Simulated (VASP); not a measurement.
# FeB4 (Pnnm) in VASP: single point with r2SCAN

Aim: the single point of FeB4 with r2SCAN.

Program: VASP 6.6.1. These are calculated values, not measurements. Logs are shortened: lines on timing, memory, paths and dates and some standing lists are left out, and cuts for length are marked.

## (1) The cell of the first run

The structure is orthorhombic, space group Pnnm (No. 58). The conventional cell has a = 4.699 Å, b = 5.345 Å, c = 3.111 Å, α = 90.00°, β = 90.00°, γ = 90.00°. Fe (site symmetry 2/m) has 12 B at 2.04 to 2.32 Å within 2.7 Å. Within 2.3 Å of B (site symmetry m) lie 4 B at 1.73 to 1.94 Å and 3 Fe at 2.04 to 2.20 Å. B (site symmetry m) has 5 B at 1.73 to 2.10 Å and 3 Fe at 2.12 to 2.32 Å within 2.4 Å.

## (2) Single point, r2SCAN (7.81 Å³/atom)

The input, POSCAR:

```
FeB4
1.0
    4.6986803167      0.0000000000      0.0000000000
    0.0000000000      5.3451496211      0.0000000000
    0.0000000000      0.0000000000      3.1110961341
Fe B
2 8
Direct
    0.0000000000      0.0000000000      0.0000000000
    0.5000000000      0.5000000000      0.5000000000
    0.2433295225      0.3157192449      0.0000000000
    0.7566704775      0.6842807551      0.0000000000
    0.7433295225      0.1842807551      0.5000000000
    0.2566704775      0.8157192449      0.5000000000
    0.3338457304      0.1313899527      0.5000000000
    0.6661542696      0.8686100473      0.5000000000
    0.8338457304      0.3686100473      0.0000000000
    0.1661542696      0.6313899527      0.0000000000
```

The input, INCAR.step1:

```
SYSTEM = FeB4
  PREC = Accurate
  ENCUT = 660
  ISMEAR = 0
  SIGMA = 0.1
  LREAL = .False.
  LASPH = .True.
  NELM = 120
  NBANDS = 31
  GGA = PE
  ALGO = Normal
  EDIFF = 1E-5
  LWAVE = .True.
  LCHARG = .False.
  GGA_COMPAT = .False.
```

The input, INCAR.step2:

```
SYSTEM = FeB4
  PREC = Accurate
  ENCUT = 660
  EDIFF = 1E-6
  ISMEAR = 0
  SIGMA = 0.1
  LREAL = .False.
  LASPH = .True.
  NELM = 120
  ALGO = Normal
  ISIF = 2
  LWAVE = .False.
  LCHARG = .False.
  METAGGA = R2SCAN
  LMIXTAU = .True.
  NBANDS = 31
  ISTART = 1
  GGA_COMPAT = .False.
```

The input, KPOINTS:

```
regular mesh
0
Gamma
  8 8 12
  0 0 0
```

Potentials or basis: VASP PAW PBE potentials, release 64 (Fe, B).

Launch:

```console
$ cat potpaw_PBE.64/Fe/POTCAR potpaw_PBE.64/B/POTCAR > POTCAR
$ cp INCAR.step1 INCAR
$ mpirun -np 1 vasp_std > vasp.out
$ cp INCAR.step2 INCAR
$ mpirun -np 1 vasp_std > vasp.out
```

OUTCAR:

```text
SYSTEM = FeB4
   PREC = Accurate
   ENCUT = 660
   EDIFF = 1E-6
   ISMEAR = 0
   LREAL = .False.
   LASPH = .True.
   NELM = 120
   ISIF = 2
   METAGGA = R2SCAN
   ISTART = 1

 ion  position               nearest neighbor table
   1  0.000  0.000  0.000-   3 2.04   4 2.04   9 2.12  10 2.12   5 2.20   6 2.20   5 2.20   6 2.20
                             7 2.32   8 2.32   7 2.32   8 2.32
   2  0.500  0.500  0.500-   5 2.04   6 2.04   7 2.12   8 2.12   3 2.20   4 2.20   3 2.20   4 2.20
                             9 2.32  10 2.32   9 2.32  10 2.32
   3  0.243  0.316  0.000-  10 1.73   7 1.89   7 1.89   9 1.94   1 2.04   2 2.20   2 2.20
   4  0.757  0.684  0.000-   9 1.73   8 1.89   8 1.89  10 1.94   1 2.04   2 2.20   2 2.20
   5  0.743  0.184  0.500-   8 1.73   9 1.89   9 1.89   7 1.94   2 2.04   1 2.20   1 2.20
   6  0.257  0.816  0.500-   7 1.73  10 1.89  10 1.89   8 1.94   2 2.04   1 2.20   1 2.20
   7  0.334  0.131  0.500-   6 1.73   3 1.89   3 1.89   5 1.94   8 2.10   2 2.12   1 2.32   1 2.32

   8  0.666  0.869  0.500-   5 1.73   4 1.89   4 1.89   6 1.94   7 2.10   2 2.12   1 2.32   1 2.32

   9  0.834  0.369  0.000-   4 1.73   5 1.89   5 1.89   3 1.94  10 2.10   1 2.12   2 2.32   2 2.32

  10  0.166  0.631  0.000-   3 1.73   6 1.89   6 1.89   4 1.94   9 2.10   1 2.12   2 2.32   2 2.32

  LATTYP: Found a simple orthorhombic cell.
 ALAT       =     3.1110961341
 B/A-ratio  =     1.5102973724
 C/A-ratio  =     1.7180920777

  Lattice vectors:

 A1 = (   0.0000000000,   0.0000000000,   3.1110961341)
 A2 = (   4.6986803167,   0.0000000000,   0.0000000000)
 A3 = (   0.0000000000,   5.3451496211,   0.0000000000)

Analysis of symmetry for initial positions (statically):
=====================================================================
 Subroutine PRICEL returns:
 Original cell was already a primitive cell.

 Routine SETGRP: Setting up the symmetry group for a
 simple orthorhombic supercell.

 Subroutine GETGRP returns: Found  8 space group operations
 (whereof  4 operations were pure point group operations)
 out of a pool of  8 trial point group operations.

The static configuration has the point symmetry C_2h.
 The point group associated with its full space group is D_2h.

Analysis of symmetry for dynamics (positions and initial velocities):
=====================================================================
 Subroutine PRICEL returns:
 Original cell was already a primitive cell.

 Routine SETGRP: Setting up the symmetry group for a
 simple orthorhombic supercell.

 Subroutine GETGRP returns: Found  8 space group operations
 (whereof  4 operations were pure point group operations)
 out of a pool of  8 trial point group operations.

The dynamic configuration has the point symmetry C_2h.
[... 131 lines left out ...]
   ISMEAR =     0;   SIGMA  =   0.10  broadening in eV -4-tet -1-fermi 0-gaus
   EFERMI_NEDOS =   21; number of points for ismear=-14 and -15
   IALGO  =     38    algorithm
   IMIX   =      4    mixing-type and parameters
     AMIX     =   0.40;   BMIX     =  1.00
     AMIX_MAG =   1.60;   BMIX_MAG =  1.00
  volume/ion in A,a.u.               =       7.81        52.73
  Fermi-wavevector in a.u.,A,eV,Ry     =   1.309619  2.474822 23.335392  1.715103
  Thomas-Fermi vector in A             =   2.440206
   LORBIT       =      0    0 simple, 1 ext, 2 COOP (PROOUT), +10 PAW based schemes
   METAGGA = R2SCAN    functional components
   LHFCALC =     F    Hartree Fock is set to
   AEXX    =    0.0000 exact exchange contribution
   IVDW    =     0    specifies the selected vdW correction
   LEPSILON=     F    determine dielectric tensor
   LRPA    =     F    only Hartree local field effects (RPA)
 non-spin polarized calculation
 Gauss-broadening in eV      SIGMA  =   0.10
  energy-cutoff  :      660.00
  volume of cell :       78.14
 maximum number of plane-waves:      3038
 NGX is ok and might be reduce to    40
   NGX = 19   NGY = 23   NGZ = 13

 number of electron      40.0000013 magnetization

 Free energy of the ion-electron system (eV)
  ---------------------------------------------------
  ext. energy  EPLUGINS =         0.00000000
  ---------------------------------------------------
  free energy    TOTEN  =       -87.90584448 eV

  energy without entropy =      -87.88771027  energy(sigma->0) =      -87.89677737

 E-fermi :   7.3126     XC(G=0): -13.1999

 val. band max:        7.3125658875   @ k =   0.3750   0.0000   0.0833
 cond. band min:       7.3151154390   @ k =   0.3750   0.5000   0.3333
 fundamental gap:      0.0025495515
 Fermi energy:         7.3126353965

 k-point     1 :       0.0000    0.0000    0.0000
  band No.  band energies     occupation
      1      -8.6298      2.00000
      2      -4.6748      2.00000
      3      -4.3614      2.00000
      4      -3.1520      2.00000
      5      -1.7753      2.00000
      6      -1.0417      2.00000
[... 805 lines left out ...]
     30      13.4394      0.00000
     31      14.9372      0.00000

 [... further k-points ...]

------------------------ aborting loop because EDIFF is reached ----------------------------------------

  FORCE on cell =-STRESS in cart. coord.  units (eV):
  Direction    XX          YY          ZZ          XY          YZ          ZX
  --------------------------------------------------------------------------------------
  -------------------------------------------------------------------------------------
  Total      -10.4480966    -10.3789044    -10.4064962      0.0000000      0.0000000      0.0000000
  in kB     -214.2390175   -212.8202253   -213.3859981      0.0000000      0.0000000      0.0000000
  external PRESSURE =    -213.4817470 kB  Pullay stress =       0.0000000 kB

 VOLUME and BASIS-vectors are now :
 -----------------------------------------------------------------------------
  energy-cutoff  :      660.00
  volume of cell :       78.14
      direct lattice vectors                 reciprocal lattice vectors
     4.698680317  0.000000000  0.000000000     0.212825715  0.000000000  0.000000000
     0.000000000  5.345149621  0.000000000     0.000000000  0.187085502  0.000000000
     0.000000000  0.000000000  3.111096134     0.000000000  0.000000000  0.321430119

 POSITION                                       TOTAL-FORCE (eV/Angst)
 -----------------------------------------------------------------------------------
      0.00000      0.00000      0.00000        -0.000000      0.000000      0.000000
      2.34934      2.67257      1.55555        -0.000000      0.000000      0.000000
      1.14333      1.68757      0.00000         0.000284      0.001768      0.000000
      3.55535      3.65758      0.00000        -0.000284     -0.001768     -0.000000
      3.49267      0.98501      1.55555         0.000284     -0.001768      0.000000
      1.20601      4.36014      1.55555        -0.000284      0.001768     -0.000000
      1.56863      0.70230      1.55555         0.008181     -0.006922      0.000000
      3.13005      4.64285      1.55555        -0.008181      0.006922      0.000000
      3.91797      1.97028      0.00000         0.008181      0.006922      0.000000
      0.78071      3.37487      0.00000        -0.008181     -0.006922      0.000000
 -----------------------------------------------------------------------------------
    total drift:                                0.000000      0.000000     -0.000000

  FREE ENERGIE OF THE ION-ELECTRON SYSTEM (eV)
  ---------------------------------------------------
  free  energy   TOTEN  =       -87.9058444761 eV

  energy  without entropy=      -87.8877102650  energy(sigma->0) =      -87.89677737
```

It took 36 min on 1 thread of Oxide Virtual Turin-like, shared host; peak memory 0.55 GiB.

What came out:

* Free energy: -87.9058 eV
* Pressure: -21.3 GPa
* Largest force: 0.011 eV/Å
* Band gap on the k mesh: zero (bands 20 and 21 overlap by 0.73 eV)

Forces on the atoms (eV/Å):
```
Fe   0.000  0.000  0.000
Fe   0.000  0.000  0.000
B    0.000  0.002  0.000
B    0.000 -0.002  0.000
B    0.000 -0.002  0.000
B    0.000  0.002  0.000
B    0.008 -0.007  0.000
B   -0.008  0.007  0.000
B    0.008  0.007  0.000
B   -0.008 -0.007  0.000
```

Caveat: the cell stands under tension; the PAW data sets were made with another functional, which shifts forces and pressure a little; the run has no spin polarisation. Spin polarisation is off, so any magnetic state and its effect on volume and gap are missing.
